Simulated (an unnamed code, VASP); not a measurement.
# Si5C91 (amorphous film on crystalline C with 5 % Si on C sites, (111)): VASP beside the unnamed code

One calculation is typed for both programs; each brings its own data sets. How far apart do they land? The cell is taken from a series of runs on this material, whose earlier steps may have relaxed, scaled, displaced or heated it; both programs get it as it stands.

Calculated with the unnamed code; plane waves, with VASP 6.6.1 beside it; PBE.

## Step 1: The starting structure

The cell holds 192 atoms: 182 C and 10 Si. Cell: a = 10.086 Å, b = 8.735 Å, c = 24.600 Å, α = 90.0°, β = 90.0°, γ = 90.0°. It derives from C (diamond C). As first built, before any earlier steps moved the atoms or strained the cell (in the runner's words): A 2 x 1 x 2 block of diamond C (a = 3.566 A), 5 % of C replaced at random by Si with its (111) planes normal to z; the lower 50 % held fixed, the rest melted at 8000 K for 10 ps and cooled to 500 K at 200 K/ps with the Tersoff potential (Tersoff, Phys. Rev. B 39, 5566 (1989)); then all atoms free for 10 ps at 500 K, under. Minimised at fixed cell. . Vacuum lies along c.

## Step 2: VASP: single point, PBE

With cell and atoms fixed, the geometry can't cause a difference; cores, projectors, grids and the points listed under the comparison can.

Lines of VASP's logs that name or quote its potential files are left out.

Contents of INCAR:

```
SYSTEM = Si5C91
PREC = Accurate
ENCUT = 520
EDIFF = 1E-06
NELM = 120
ISMEAR = -1
SIGMA = 0.05
LREAL = Auto
ALGO = Normal
GGA = PE
NBANDS = 518
LORBIT = 11
LWAVE = .FALSE.
LCHARG = .FALSE.
ISIF = 2
LASPH = .TRUE.
GGA_COMPAT = .FALSE.
```

Contents of POSCAR:

```
Si5C91
1.0
   10.0861700000      0.0000000000      0.0000000000
    0.0000000000      8.7348800000      0.0000000000
    0.0000000000      0.0000000000     24.6000500000
C Si
182 10
Direct
    0.1220100000      0.9451000000      0.0221300000
    0.3926900000      0.9324100000      0.1257200000
    0.3956700000      0.9480400000      0.1856200000
    0.1384600000      0.9340900000      0.1252600000
    0.1172700000      0.9441000000      0.1844100000
    0.0092700000      0.2109900000      0.1053900000
    0.0022700000      0.1744100000      0.1748200000
    0.1710700000      0.4777400000      0.0379400000
    0.2481500000      0.5318800000      0.0940900000
    0.1425900000      0.4414600000      0.1241500000
    0.1466900000      0.4425200000      0.1843000000
    0.3887600000      0.4379800000      0.1890700000
    0.2494200000      0.6851600000      0.1227000000
    0.2552300000      0.6696300000      0.1851400000
    0.2598300000      0.1810600000      0.1221100000
    0.2576900000      0.1879700000      0.1841500000
    0.1283100000      0.1062900000      0.2040200000
    0.1269800000      0.1053000000      0.2706600000
    0.3853300000      0.1118700000      0.2034500000
    0.2628400000      0.3556300000      0.2056100000
    0.2499900000      0.3625100000      0.2709600000
    0.0046000000      0.6873500000      0.1222700000
    0.0020600000      0.6888300000      0.1859000000
    0.3804500000      0.5996400000      0.2087400000
    0.3768600000      0.6050400000      0.2758800000
    0.1287400000      0.6028400000      0.2076700000
    0.1255900000      0.6049500000      0.2737100000
    0.9991300000      0.8560600000      0.2053600000
    0.0040500000      0.8571900000      0.2685600000
    0.0075000000      0.3545900000      0.2789100000
[... 156 atom lines left out ...]
    0.2566800000      0.8541600000      0.2105900000
    0.5839300000      0.4971100000      0.9012600000
    0.4574100000      0.7753600000      0.9874500000
    0.6059200000      0.5334000000      0.0074300000
    0.7299800000      0.0034000000      0.0792100000
    0.6369400000      0.2651600000      0.3390700000
```

Contents of KPOINTS:

```
Automatic mesh
0
Gamma
1 2 1
0 0 0
```

PAW data sets: C and Si (PBE family, release 64).

Launch:

```
$ export OMP_NUM_THREADS=3
$ mpirun -np 1 vasp_std
```

Numbers of over 12 decimals in the logs are rounded to 6 here.

The log of the run:

```text
[banner, memory and clock lines left out]
running    1 mpi-ranks, on    1 nodes
[...]
Offloading initialized ...    1 GPUs detected
[...]
LDA part: xc-table for (Slater+PW92), standard interpolation
 POSCAR, INCAR and KPOINTS ok, starting setup
[...]
entering main loop
       N       E                     dE             d eps       ncg     rms          rms(c)
DAV:   1     0.415430314220E+04    0.41543E+04   -0.37237E+05  2072   0.135E+03
DAV:   2    -0.107236408206E+04   -0.52267E+04   -0.49196E+04  2608   0.301E+02
DAV:   3    -0.156834682082E+04   -0.49598E+03   -0.48174E+03  2456   0.875E+01
DAV:   4    -0.158977385672E+04   -0.21427E+02   -0.21214E+02  2728   0.185E+01
[...]
DAV:  34    -0.150949137743E+04   -0.20760E-05   -0.12608E-07  1608   0.341E-04    0.377E-04
DAV:  35    -0.150949137884E+04   -0.14094E-05   -0.15250E-07  1584   0.340E-04    0.384E-04
DAV:  36    -0.150949137935E+04   -0.50777E-06   -0.82144E-08  1552   0.229E-04
   1 F= -.15094914E+04 E0= -.15093289E+04  d E =-.324875E+00
```

From OUTCAR (step 2):

```text
  FREE ENERGIE OF THE ION-ELECTRON SYSTEM (eV)
  ---------------------------------------------------
  free  energy   TOTEN  =     -1509.4913793506 eV

  energy  without entropy=    -1509.1665043038  energy(sigma->0) =    -1509.32894183
```

## Step 3: unnamed code: single point, PBE

The unnamed code runs on its default PAW (the set named soft_2) files.

The same cell, functional, mesh and smearing now go to the unnamed code, which takes its cutoff from its data sets.

Contents of input.yaml:

```yaml
crystal:
  lattice:
    - [10.08617, 0.0, 0.0]
    - [0.0, 8.73488, 0.0]
    - [0.0, 0.0, 24.60005]
  atoms:
    - { symbol: C, position: [0.12201, 0.9451, 0.02213] }
    - { symbol: Si, position: [0.01077, 0.01713, 0.07997] }
    - { symbol: C, position: [0.39269, 0.93241, 0.12572] }
    - { symbol: C, position: [0.39567, 0.94804, 0.18562] }
    - { symbol: C, position: [0.13846, 0.93409, 0.12526] }
    - { symbol: C, position: [0.11727, 0.9441, 0.18441] }
    - { symbol: C, position: [0.00927, 0.21099, 0.10539] }
    - { symbol: C, position: [0.00227, 0.17441, 0.17482] }
    - { symbol: C, position: [0.17107, 0.47774, 0.03794] }
    - { symbol: C, position: [0.24815, 0.53188, 0.09409] }
    - { symbol: C, position: [0.14259, 0.44146, 0.12415] }
    - { symbol: C, position: [0.14669, 0.44252, 0.1843] }
    - { symbol: Si, position: [0.43573, 0.48375, 0.11113] }
    - { symbol: C, position: [0.38876, 0.43798, 0.18907] }
    - { symbol: C, position: [0.24942, 0.68516, 0.1227] }
    - { symbol: C, position: [0.25523, 0.66963, 0.18514] }
    - { symbol: C, position: [0.25983, 0.18106, 0.12211] }
    - { symbol: C, position: [0.25769, 0.18797, 0.18415] }
    - { symbol: C, position: [0.12831, 0.10629, 0.20402] }
    - { symbol: C, position: [0.12698, 0.1053, 0.27066] }
    - { symbol: C, position: [0.38533, 0.11187, 0.20345] }
    - { symbol: Si, position: [0.38159, 0.11142, 0.27761] }
    - { symbol: C, position: [0.26284, 0.35563, 0.20561] }
    - { symbol: C, position: [0.24999, 0.36251, 0.27096] }
    - { symbol: C, position: [0.0046, 0.68735, 0.12227] }
    - { symbol: C, position: [0.00206, 0.68883, 0.1859] }
    - { symbol: C, position: [0.38045, 0.59964, 0.20874] }
    - { symbol: C, position: [0.37686, 0.60504, 0.27588] }
    - { symbol: C, position: [0.12874, 0.60284, 0.20767] }
    - { symbol: C, position: [0.12559, 0.60495, 0.27371] }
[... 156 atom lines left out ...]
    - { symbol: C, position: [0.63199, 0.7643, 0.32433] }
    - { symbol: C, position: [0.13214, 0.25501, 0.38873] }
    - { symbol: C, position: [0.87953, 0.7789, 0.32166] }
    - { symbol: C, position: [0.17511, 0.72293, 0.56315] }
    - { symbol: C, position: [0.7549, 0.01999, 0.32054] }
    - { symbol: C, position: [0.51929, 0.73616, 0.48282] }
kpoints:
  mp_grid: { grid: [1, 2, 1] }
hamiltonian:
  xc: pbe
scf:
  occupations: { method: fermi_dirac, width: 0.05 }
output:
  forces: true
  eigenvalues: true
```

Launch:

```
$ dft run input.yaml --threads 4 --pin off --max-ram 15872MiB --backend cpu --events-out ev --progress --plain --runs-dir out
```

The log of the run:

```text
Engine: dft, aarch64-unknown-linux-gnu
Pseudopotentials: kind: paw
Pseudopotential: C, paw, valence charge 4, recommended cutoff 420 eV (normal), C.paw
Pseudopotential: Si, paw, valence charge 4, recommended cutoff 420 eV (normal), Si.paw
Functional definition: PBE
  parameter kappa = 0.804
  parameter beta = 0.066725
  exchange = pbe_x(kappa = kappa, mu = beta*pi^2/3)
  correlation = pbe_c(beta = beta)
Crystal: 192 atoms, lattice volume = 2167.301 Å³
Basis set: ecut = 420 eV, 42395 PW (Γ), exchange–correlation on 144×120×360 points (8 copies of the dense FFT grid, shifted against one another)
Bands: 576, of which v1, the nominal top of the filled ones, is band 384 counted from 1 (383 counted from 0)
Symmetry: 1 space group operations
Space group: P1 (ITA 1), of the structure as read, at distance tolerance 1.3e-4 Å
k-points: 2
Non-local potential: C, projectors of the file, l = 0: 2, l = 1: 2, l = 2: 1
Non-local potential: Si, projectors of the file, l = 0: 2, l = 1: 2, l = 2: 2
PAW form: soft (Blöchl's): semilocal exchange-correlation on the pseudo side does not see the compensation charge
PAW one-centre angular grid: C, 110 points (default); XC on 64 Gauss nodes
PAW one-centre angular grid: Si, 110 points (default); XC on 64 Gauss nodes
Initial density: superposition of atomic densities (neutral atoms: chi_scale 0, normalization atom), corrected by the library's trained network
Initial wavefunctions: pseudopotential atomic-orbital guess
Functional: x = pbe(κ = 0.804, μ = 0.219515), c = pbe(β = 0.066725)
SCF iter   1: F=—  HF=-51807.201440 eV  |F-HF|=—  |Δ(HF+E_count)|=         —  Δρ=1.59e-2  dr2=1.67e1  ethr=1.77e-3  ⟨swp⟩=8.0  Hψ=6471  notcnv=0  defer=236
preconditioner: auto → LDOS  [metal: Δε(μ)=0.074 eV  Ē_g=13.534 eV  σ=0.050 eV  W_gap=0.32  n_scr=452 (ndim 8)  ℏωp=22.1 eV  f_vac=0.326  D(μ)=28.98/eV (n_scr^D=136)  β→1.0]
SCF iter   2: F=—  HF=-51808.597170 eV  |F-HF|=—  |Δ(HF+E_count)|=    1.40e0  Δρ=1.86e-2  dr2=3.30e1  ethr=1.77e-3  ⟨swp⟩=3.0  Hψ=1791  notcnv=0  defer=312
SCF iter   3: F=—  HF=-51805.338652 eV  |F-HF|=—  |Δ(HF+E_count)|=    3.26e0  Δρ=5.18e-3  dr2=1.48e0  ethr=1.77e-3  ⟨swp⟩=4.0  Hψ=2661  notcnv=0  defer=313
SCF iter   4: F=—  HF=-51805.248423 eV  |F-HF|=—  |Δ(HF+E_count)|=   9.02e-2  Δρ=2.48e-3  dr2=5.73e-1  ethr=1.92e-4  ⟨swp⟩=2.0  Hψ=1238  notcnv=0  defer=314
SCF iter   5: F=—  HF=-51805.233636 eV  |F-HF|=—  |Δ(HF+E_count)|=   1.48e-2  Δρ=1.39e-3  dr2=9.04e-2  ethr=7.46e-5  ⟨swp⟩=2.0  Hψ=846  notcnv=0  defer=314
SCF iter   6: F=—  HF=-51805.227572 eV  |F-HF|=—  |Δ(HF+E_count)|=   6.06e-3  Δρ=1.17e-3  dr2=6.99e-2  ethr=1.18e-5  ⟨swp⟩=2.0  Hψ=1542  notcnv=0  defer=314
SCF iter   7: F=—  HF=-51805.224887 eV  |F-HF|=—  |Δ(HF+E_count)|=   2.68e-3  Δρ=5.68e-4  dr2=1.27e-2  ethr=9.10e-6  ⟨swp⟩=2.0  Hψ=1177  notcnv=0  defer=314
SCF iter   8: F=—  HF=-51805.223896 eV  |F-HF|=—  |Δ(HF+E_count)|=   9.91e-4  Δρ=2.66e-4  dr2=3.92e-3  ethr=1.65e-6  ⟨swp⟩=2.0  Hψ=1593  notcnv=0  defer=314
SCF iter   9: F=—  HF=-51805.223664 eV  |F-HF|=—  |Δ(HF+E_count)|=   2.32e-4  Δρ=2.11e-4  dr2=2.36e-3  ethr=5.10e-7  ⟨swp⟩=2.0  Hψ=941  notcnv=0  defer=314
SCF iter  10: F=—  HF=-51805.223612 eV  |F-HF|=—  |Δ(HF+E_count)|=   5.27e-5  Δρ=1.19e-4  dr2=6.73e-4  ethr=3.08e-7  ⟨swp⟩=2.0  Hψ=1222  notcnv=0  defer=314
SCF iter  11: F=—  HF=-51805.223582 eV  |F-HF|=—  |Δ(HF+E_count)|=   3.02e-5  Δρ=5.95e-5  dr2=1.31e-4  ethr=8.77e-8  ⟨swp⟩=2.0  Hψ=1074  notcnv=0  defer=314
SCF iter  12: F=—  HF=-51805.223580 eV  |F-HF|=—  |Δ(HF+E_count)|=   1.93e-6  Δρ=2.64e-5  dr2=2.62e-5  ethr=1.70e-8  ⟨swp⟩=2.0  Hψ=1285  notcnv=0  defer=314
SCF iter  13: F=—  HF=-51805.223308 eV  |F-HF|=—  |Δ(HF+E_count)|=   2.72e-4  Δρ=1.60e-5  dr2=8.96e-6  ethr=3.41e-9  ⟨swp⟩=2.5  Hψ=2016  notcnv=0  defer=314
SCF iter  14: F=—  HF=-51805.223308 eV  |F-HF|=—  |Δ(HF+E_count)|=   2.04e-7  Δρ=8.72e-6  dr2=2.80e-6  ethr=1.17e-9  ⟨swp⟩=2.0  Hψ=1389  notcnv=0  defer=314
SCF iter  15: F=—  HF=-51805.223308 eV  |F-HF|=—  |Δ(HF+E_count)|=   7.85e-8  Δρ=5.69e-6  dr2=1.12e-6  ethr=3.64e-10  ⟨swp⟩=2.0  Hψ=1196  notcnv=0  defer=314
SCF iter  16: F=—  HF=-51805.223307 eV  |F-HF|=—  |Δ(HF+E_count)|=   6.43e-8  Δρ=3.36e-6  dr2=4.01e-7  ethr=1.46e-10  ⟨swp⟩=2.0  Hψ=1363  notcnv=0  defer=314
SCF iter  17: F=—  HF=-51805.223307 eV  |F-HF|=—  |Δ(HF+E_count)|=   1.02e-8  Δρ=1.72e-6  dr2=1.08e-7  ethr=5.22e-11  ⟨swp⟩=2.5  Hψ=1437  notcnv=0  defer=314
SCF iter  18: F=-51805.223307 eV  HF=-51805.223307 eV  |F-HF|=2.35e-8  |Δ(HF+E_count)|=   6.23e-9  Δρ=9.43e-7  dr2=3.13e-8  ethr=1.30e-11  ⟨swp⟩=24.5  Hψ=8363  notcnv=0
SCF 1 converged in 18 iterations: F = -51805.223307 eV  dr2 = 3.13e-8
  greatest PAW one-centre occupation: 0.729 electrons in one spin orbital (limit 2), on the C atom at site 104 (counted from 0), in its partial waves of l = 0
SCF converged after 18 iterations
Free energy (F): -51805.223307 eV
[...]
k-point 1: bands = [... 380 lower, 5.2894, 5.3221, 5.3718, 5.4081, 5.4669, 5.4802, 5.5762, 5.6188, ... 188 higher]
```

Run time: 4 min. Hardware: 4 threads of Arm Neoverse N1, shared host; peak memory 11 GiB.

## Step 4: Differences

Known differences besides the potentials themselves: the cutoff is 420 eV in the unnamed code and 520 eV in VASP (PREC = Accurate, projectors in real space). Total energies have different zeros and are not compared.

Forces on 10 of the 192 atoms, those with the largest forces and the largest differences (eV/Å; atoms numbered as in POSCAR):

```csv
atom,"unnamed code x, y, z","VASP x, y, z"
C1,"-0.487, 0.262, -0.511","-0.572, 0.314, -0.562"
C29,"-1.305, 1.112, 6.951","-1.300, 1.111, 6.974"
C30,"-0.917, -0.547, 10.598","-0.913, -0.538, 10.574"
C37,"0.250, -0.115, 11.554","0.247, -0.115, 11.527"
C38,"0.157, -0.091, 0.219","0.126, -0.189, 0.217"
C40,"0.143, -0.043, -0.065","0.214, -0.081, -0.088"
C71,"0.480, -0.049, 9.039","0.472, -0.056, 9.067"
C96,"-0.129, 1.308, -8.397","-0.134, 1.309, -8.383"
C181,"-0.250, 1.154, -7.370","-0.252, 1.147, -7.381"
Si185,"-0.055, 0.516, 7.944","-0.056, 0.515, 7.935"
```

The forces differ by 17 meV/Å r.m.s., which is 1.1 % of the r.m.s. force of 1.622 eV/Å (both taken over all components). Where the cell holds vacuum, a pressure given here is an average over it and none of the material.

## Step 5: Outcome

| Item | Value |
| --- | --- |
| r.m.s. force difference (single point, PBE) | 1.1 % of the r.m.s. force |

What this shows: The r.m.s. force difference is 1.1 % of the r.m.s. force (single point, PBE), within the 3 % picked in this series as the mark of a large difference. Such differences can come from data sets, numerical settings and the points named under the comparisons, not from the functional's error against experiment.

[Lines on the potential files, build, host, timing and source positions are cut from VASP's logs without a mark.]

[Logs are printed without paths, hosts, clocks, repeated set-up lines and the standing remarks that a program may print on its own settings, such as how far it seeks lower states.]

[Hosts, paths, dates, database ids (printed as entryN), source tags and the programs' standing remarks are cut or masked in the printed files.]

[VASP runs that did not converge can be left out without a line of their own.]
